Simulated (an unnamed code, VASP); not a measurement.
## Li2O in two plane-wave programs

Aim: how closely do two programs agree when they are given the same cell, functional and k mesh?

Method: plane waves, with VASP 6.6.1 beside it; single point at PBEsol, in the unnamed code.

## 1. The starting structure

The structure is cubic, space group Fm-3m (No. 225). Conventional cell: a = 4.610 Å, b = 4.610 Å, c = 4.610 Å, α = 90.00°, β = 90.00°, γ = 90.00°. Nearest to O lie 8 Li at 2.00 Å. Nearest to Li lie 4 O at 2.00 Å. Farther neighbours and most contacts between anions are not listed.

## 2. VASP: single point, PBEsol

With cell and atoms fixed, the geometry can't cause a difference; cores, projectors, grids and the points listed under the comparison can.

Lines of VASP's logs that name or quote its potential files are left out.

INCAR reads:

```
SYSTEM = Li2O
PREC = Accurate
ENCUT = 650
EDIFF = 1E-05
NELM = 100
ISMEAR = 0
SIGMA = 0.05
LREAL = .FALSE.
ALGO = Normal
GGA = PS
NBANDS = 12
LORBIT = 11
LWAVE = .FALSE.
LCHARG = .FALSE.
KPAR = 4
```

POSCAR reads:

```
Li2O
1.0
    0.0000000000      2.3050000000      2.3050000000
    2.3050000000      0.0000000000      2.3050000000
    2.3050000000      2.3050000000      0.0000000000
O Li
1 2
Direct
    0.0000000000      0.0000000000      0.0000000000
    0.7500000000      0.7500000000      0.7500000000
    0.2500000000      0.2500000000      0.2500000000
```

KPOINTS reads:

```
Automatic mesh
0
Gamma
8 8 8
0 0 0
```

The projector-augmented-wave data sets are O and Li_sv (PBE family, release 64).

Started as:

```console
mpirun -np 4 vasp_std
```

Numbers of over 12 decimals in the logs are rounded to 6 here.

What it wrote:

```text
[banner, memory and clock lines left out]
running    4 mpi-ranks, on    1 nodes
 distrk:  each k-point on    1 cores,    4 groups
 distr:  one band on    1 cores,    1 groups

 POSCAR found type information on POSCAR O Li
 POSCAR found :  2 types and       3 ions
|                                                                             |
|               ----> ADVICE to this user running VASP <----                  |
|                                                                             |
|     You enforced a specific xc type in the INCAR file but a different       |
|     [... a line on the potential file left out ...]
|     I HOPE YOU KNOW WHAT YOU ARE DOING!                                     |
|                                                                             |

 LDA part: xc-table for (Slater+PW92), standard interpolation
 POSCAR, INCAR and KPOINTS ok, starting setup
 FFT: planning ... GRIDC
 FFT: planning ... GRID_SOFT
 FFT: planning ... GRID
 WAVECAR not read
 entering main loop
       N       E                     dE             d eps       ncg     rms          rms(c)
DAV:   1     0.533546499566E+02    0.53355E+02   -0.67500E+03   696   0.126E+03
DAV:   2    -0.108125229709E+02   -0.64167E+02   -0.61224E+02   816   0.258E+02
DAV:   3    -0.163173770843E+02   -0.55049E+01   -0.54608E+01  1312   0.573E+01
DAV:   4    -0.163664946765E+02   -0.49118E-01   -0.49111E-01   808   0.643E+00
DAV:   5    -0.163668515994E+02   -0.35692E-03   -0.35692E-03   972   0.439E-01    0.700E+00
DAV:   6    -0.148108520273E+02    0.15560E+01   -0.77797E+00   712   0.155E+01    0.282E+00
DAV:   7    -0.147660427786E+02    0.44809E-01   -0.19442E-01   804   0.329E+00    0.146E+00
DAV:   8    -0.147538280150E+02    0.12215E-01   -0.64400E-02   716   0.263E+00    0.368E-01
DAV:   9    -0.147525050933E+02    0.13229E-02   -0.58950E-03   900   0.675E-01    0.110E-01
DAV:  10    -0.147527907379E+02   -0.28564E-03   -0.58379E-04   760   0.210E-01    0.513E-02
DAV:  11    -0.147527657162E+02    0.25022E-04   -0.46930E-05   820   0.813E-02    0.113E-02
DAV:  12    -0.147527657717E+02   -0.55464E-07   -0.43668E-06   516   0.252E-02
   1 F= -.14752766E+02 E0= -.14752766E+02  d E =-.427490E-31
```

OUTCAR, selected parts (step 2):

```text
ion  position               nearest neighbor table
   1  0.000  0.000  0.000-   2 2.00   3 2.00   2 2.00   2 2.00   2 2.00   3 2.00   3 2.00   3 2.00

  LATTYP: Found a face centered cubic cell.
 ALAT       =     4.6100000000

 Subroutine GETGRP returns: Found 48 space group operations
 (whereof 48 operations were pure point group operations)

The static configuration has the point symmetry O_h .

 Found     29 irreducible k-points:

   k-points           NKPTS =     29   k-points in BZ     NKDIM =     29   number of bands    NBANDS=     12

   dimension x,y,z NGX =    28 NGY =   28 NGZ =   28
   dimension x,y,z NGXF=    56 NGYF=   56 NGZF=   56

   ENCUT  =  650.0 eV  47.77 Ry    6.91 a.u.   6.78  6.78  6.78*2*pi/ulx,y,z

   NELECT =      12.0000    total number of electrons

 k-points in reciprocal lattice and weights: Automatic mesh
   0.00000000  0.00000000  0.00000000       0.002
   0.12500000  0.00000000  0.00000000       0.016
   0.25000000  0.00000000  0.00000000       0.016
   0.37500000  0.00000000  0.00000000       0.016
   0.50000000  0.00000000  0.00000000       0.008
   0.12500000  0.12500000  0.00000000       0.012
   0.25000000  0.12500000  0.00000000       0.047
   0.37500000  0.12500000  0.00000000       0.047
   0.50000000  0.12500000  0.00000000       0.047
[...]
-0.37500000  0.50000000  0.12500000       0.023
  -0.25000000  0.50000000  0.25000000       0.012

 average (electrostatic) potential at core
       1 -70.9736       2 -60.1101       3 -60.1101

 E-fermi :   1.6556

 k-point     1 :       0.0000    0.0000    0.0000
  band No.  band energies     occupation
    ...
      2     -40.6482      2.00000
      3     -14.1065      2.00000
      4       1.2571      2.00000
      5       1.2571      2.00000
      6       1.2571      2.00000
      7       6.4657      0.00000
      8      13.0937      0.00000
      9      13.0937      0.00000
     10      13.0937      0.00000
     11      20.1503      0.00000
    ...

 k-point     2 :       0.1250    0.0000    0.0000
  band No.  band energies     occupation
    ...
      2     -40.6594      2.00000
      3     -14.0762      2.00000
      4       0.7346      2.00000
      5       1.1838      2.00000
      6       1.1838      2.00000
      7       6.8853      0.00000
      8      13.1206      0.00000
      9      13.3103      0.00000
     10      13.3103      0.00000
     11      18.8112      0.00000
    ...

 k-point     3 :       0.2500    0.0000    0.0000
  band No.  band energies     occupation
    ...
      2     -40.6933      2.00000
      3     -13.9992      2.00000
      4      -0.3277      2.00000
      5       1.0170      2.00000
      6       1.0170      2.00000
      7       7.8840      0.00000
      8      12.9132      0.00000
      9      13.5675      0.00000
     10      13.5676      0.00000
     11      17.9635      0.00000
    ...

  Total       -0.2671424     -0.2671424     -0.2671424      0.0000000     -0.0000000      0.0000000
  in kB      -17.4747347    -17.4747347    -17.4747347      0.0000000     -0.0000000      0.0000000
  external PRESSURE =     -17.4747347 kB  Pullay stress =       0.0000000 kB

  energy-cutoff  :      650.00
  volume of cell :       24.49
      direct lattice vectors                 reciprocal lattice vectors
     0.000000000  2.305000000  2.305000000    -0.216919740  0.216919740  0.216919740
     2.305000000  0.000000000  2.305000000     0.216919740 -0.216919740  0.216919740
     2.305000000  2.305000000  0.000000000     0.216919740  0.216919740 -0.216919740

 POSITION                                       TOTAL-FORCE (eV/Angst)
 -----------------------------------------------------------------------------------
      0.00000      0.00000      0.00000        -0.000000      0.000000      0.000000
      3.45750      3.45750      3.45750         0.000000      0.000000      0.000000
      1.15250      1.15250      1.15250        -0.000000     -0.000000     -0.000000
 -----------------------------------------------------------------------------------
    total drift:                                0.000000      0.000000      0.000000

  FREE ENERGIE OF THE ION-ELECTRON SYSTEM (eV)
  ---------------------------------------------------
  free  energy   TOTEN  =       -14.7527657717 eV

  energy  without entropy=      -14.7527657717  energy(sigma->0) =      -14.75276577

 total charge
# of ion       s       p       d       tot
------------------------------------------
    1        1.526   3.486   0.000   5.012
    2        2.036   0.096   0.000   2.132
    3        2.036   0.096   0.000   2.132
--------------------------------------------------
tot          5.599   3.678   0.000   9.276

[... 3 further parts left out ...]
```

The run ends at a pressure of -1.75 GPa.

## 3. The unnamed code: single point, PBEsol

The unnamed code runs on its default PAW (the set named soft_2) files.

The same cell, functional, mesh and smearing now go to the unnamed code, which takes its cutoff from its data sets.

input.yaml reads:

```yaml
crystal:
  lattice:
    - [0.0, 2.305, 2.305]
    - [2.305, 0.0, 2.305]
    - [2.305, 2.305, 0.0]
  atoms:
    - { symbol: O, position: [0.0, 0.0, 0.0] }
    - { symbol: Li, position: [0.75, 0.75, 0.75] }
    - { symbol: Li, position: [0.25, 0.25, 0.25] }
hamiltonian:
  xc: pbesol
  pseudopotentials: { kind: paw }
kpoints:
  mp_grid: { grid: [8, 8, 8] }
scf:
  occupations: { method: gaussian, width: 0.05 }
  n_extra_bands: 4
output:
  forces: true
  stress: true
  eigenvalues: true
```

Started as:

```console
dft run input.yaml --threads 2 --pin off --max-ram 4608MiB --backend cpu --events-out ev --progress --plain --runs-dir out
```

What it wrote:

```text
scf.n_extra_bands = 4 over 6 filled bands (N_el = 12.0): the run solves 10 bands
Engine: dft, aarch64-unknown-linux-gnu
Pseudopotentials: kind: paw
Pseudopotential: O, paw, valence charge 6, recommended cutoff 420 eV (normal), O.paw
Pseudopotential: Li, paw, valence charge 3, recommended cutoff 420 eV (normal), Li.paw
Functional definition: PBEsol
  exchange = pbesol_x
  correlation = pbesol_c
Crystal: 3 atoms, lattice volume = 24.493 Å³
Basis set: ecut = 420 eV, 531 PW (Γ), exchange–correlation on 48×48×48 points (8 copies of the dense FFT grid, shifted against one another)
Bands: 10, of which v1, the nominal top of the filled ones, is band 6 counted from 1 (5 counted from 0)
Symmetry: 48 space group operations
Space group: Fm-3m (ITA 225), of the structure as read, at distance tolerance 2.9e-5 Å
k-points: 29 of 512
Non-local potential: O, projectors of the file, l = 0: 2, l = 1: 2, l = 2: 1
Non-local potential: Li, projectors of the file, l = 0: 3, l = 1: 2, l = 2: 1
PAW form: soft (Blöchl's): semilocal exchange-correlation on the pseudo side does not see the compensation charge
PAW frozen core: O, regenerated for the run's functional, and the local potential with it (the file was generated under x = pbe(κ = 0.804, μ = 0.219515), c = pbe(β = 0.066725))
PAW one-centre angular grid: O, 110 points (default); XC on 64 Gauss nodes
PAW one-centre angular grid: Li, 110 points (default); XC on 64 Gauss nodes
Initial density: superposition of atomic densities (neutral atoms: chi_scale 0, normalization atom), corrected by the library's trained network
Initial wavefunctions: pseudopotential atomic-orbital guess
Functional: x = pbesol(κ = 0.804, μ = 0.123457), c = pbesol(β = 0.046)
SCF iter   1: F=—  HF=-969.889432 eV  |F-HF|=—  |Δ(HF+E_count)|=         —  Δρ=1.30e-2  dr2=3.53e-2  ethr=1.77e-3  ⟨swp⟩=4.9  Hψ=1618  notcnv=0
preconditioner: auto → none  [insulator: Δε(μ)=4.659 eV  Ē_g=15.733 eV  σ=0.050 eV  W_gap=1.00  n_scr=8 (ndim 8)  ℏωp=21.2 eV  f_vac=0.000  D(μ)=0.00/eV (n_scr^D=0)  ε∞_Penn≈2.8]
SCF iter   2: F=—  HF=-969.879540 eV  |F-HF|=—  |Δ(HF+E_count)|=   9.89e-3  Δρ=4.16e-3  dr2=4.33e-3  ethr=2.94e-4  ⟨swp⟩=2.0  Hψ=615  notcnv=0
SCF iter   3: F=—  HF=-969.878394 eV  |F-HF|=—  |Δ(HF+E_count)|=   1.15e-3  Δρ=6.04e-4  dr2=3.12e-5  ethr=3.61e-5  ⟨swp⟩=2.4  Hψ=418  notcnv=0
SCF iter   4: F=—  HF=-969.878386 eV  |F-HF|=—  |Δ(HF+E_count)|=   8.12e-6  Δρ=1.83e-4  dr2=6.31e-6  ethr=2.60e-7  ⟨swp⟩=2.2  Hψ=394  notcnv=0
iter 5 did not close the SCF: its close was put off for the readings that it lacked (scf_convergence_deferred on its scf_iter line)
SCF iter   5: F=-969.878385 eV  HF=-969.878385 eV  |F-HF|=1.38e-9  |Δ(HF+E_count)|=   1.63e-6  Δρ=4.29e-6  dr2=3.14e-9  ethr=5.26e-8  ⟨swp⟩=2.1  Hψ=381  notcnv=0
SCF iter   6: F=-969.878385 eV  HF=-969.878385 eV  |F-HF|=3.51e-11  |Δ(HF+E_count)|=   1.49e-9  Δρ=1.10e-6  dr2=1.89e-10  ethr=2.62e-11  ⟨swp⟩=1.4  Hψ=856  notcnv=0
SCF 1 converged in 6 iterations: F = -969.878385 eV  dr2 = 1.89e-10
  greatest PAW one-centre occupation: 1.000 electrons in one spin orbital (limit 2), on the Li atom at site 2 (counted from 0), in its partial waves of l = 0
SCF converged after 6 iterations
Free energy (F): -969.878385 eV
Harris-Foulkes:  -969.878385 eV  (|F-HF|=3.51e-11)
Internal energy: -969.878385 eV  (E = F + TS)
E sigma→0 (E₀):  -969.878385 eV
Fermi energy:    5.275148 eV
--- Per-component energies (eV) ---
  E_band       = -171.804015
  E_kinetic    = 221.876518
  E_local      = -564.696461  (includes V_loc(G=0)·N_el)
  E_nonlocal   = -17.642386
  E_hartree    = 185.720520
  E_xc         = -96.105186
  E_vxc        = -123.743863  (∫ρ·V_xc dr)
  E_paw        = -191.587779  (= ΣΔE_a)
  E_vpaw       = -59.041655  (= ΣTr[D̂ρ^β])
  E_aug_tail   = 0.002612  (compensation charges beyond the density's cutoff)
  E_ewald      = -507.481511
  E_core_change = 0.035288  (= ΣΔE_core)
  E_smearing   = -0.000000  (= −TS)
  E_closure    = 0.000000  (closes the sum)
  Σ components = -969.878385   (vs F -969.878385, Δ=0.00e0)
--- Forces (eV/Å), atoms counted from 1 ---
  atom   1  O     -0.00000000     0.00000000    -0.00000000
  atom   2  Li    -0.00000000     0.00000000    -0.00000000
  atom   3  Li     0.00000000     0.00000000    -0.00000000
  max |Σ_I F_I| component: 1.85e-17 eV/Å
--- Stress (GPa, compression-positive) ---
       -1.570288       0.000000      -0.000000
       -0.000000      -1.570288       0.000000
        0.000000      -0.000000      -1.570288
  P = ⅓ Tr σ = -1.5703 GPa (-15.703 kbar)
--- Band table (eV; the first three rows and the last of 29) ---
  k-point 0: bands = ["-39.4116", "-39.0560", "-12.5029", "2.8527", "2.8527", "2.8527", "8.0534", "14.7136", "14.7136", "14.7136"]
  k-point 1: bands = ["-39.3959", "-39.0675", "-12.4734", "2.3310", "2.7799", "2.7799", "8.4737", "14.7368", "14.9302", "14.9302"]
  k-point 2: bands = ["-39.3520", "-39.1011", "-12.3981", "1.2698", "2.6127", "2.6127", "9.4745", "14.5205", "15.1870", "15.1870"]
  k-point 28: bands = ["-39.2138", "-39.2138", "-12.2242", "0.9809", "1.3427", "1.3427", "9.9197", "13.2178", "16.9271", "16.9271"]
```

It took 0.8 s on 2 threads of Arm Neoverse N1, shared host; peak memory 0.26 GiB.

Reading the cycles: dr2 is the Hartree energy of the density residual (eV), the measure of convergence; HF is the Harris–Foulkes estimate of the energy, which meets the free energy F at convergence.

The run ends at a pressure of -1.57 GPa.

## 4. Comparison

Known differences besides the potentials themselves: the cutoff is 420 eV in the unnamed code and 650 eV in VASP; the unnamed code makes its cores anew for this functional, VASP keeps those of its PBE data sets; VASP leaves aspherical gradient terms in its spheres out (LASPH is not set), the unnamed code keeps them. Total energies have different zeros and are not compared.

Compared:

| quantity | unnamed code | VASP | difference |
| --- | --- | --- | --- |
| pressure (GPa) | -1.57 | -1.75 | +0.18 |
| pressure without the unnamed code's Pulay correction (GPa) | -2.10 | -1.75 | -0.36 |
| gap on the k mesh (eV) | 4.845 | 4.832 | +0.013 |

A gap on the mesh is an upper bound, since the band edges may lie between its points. The unnamed code's pressure holds a Pulay correction of 0.53 GPa; VASP's holds none.

## 5. What came out

```yaml
difference_in_gap_on_the_k_mesh_single_point_pbesol: 0.013 eV
```

**Reading.** The difference in gap on the k mesh is 0.013 eV (single point, PBEsol), within the 0.08 eV picked in this series as the mark of a large difference. How closely two codes agree says nothing of how well the functional describes the real material.

[Lines on the potential files, build, host, timing and source positions are cut from VASP's logs without a mark.]

[Logs are printed without paths, hosts, clocks, repeated set-up lines and the standing remarks that a program may print on its own settings, such as how far it seeks lower states.]

[Hosts, paths, dates, database ids (printed as entryN), source tags and the programs' standing remarks are cut or masked in the printed files.]
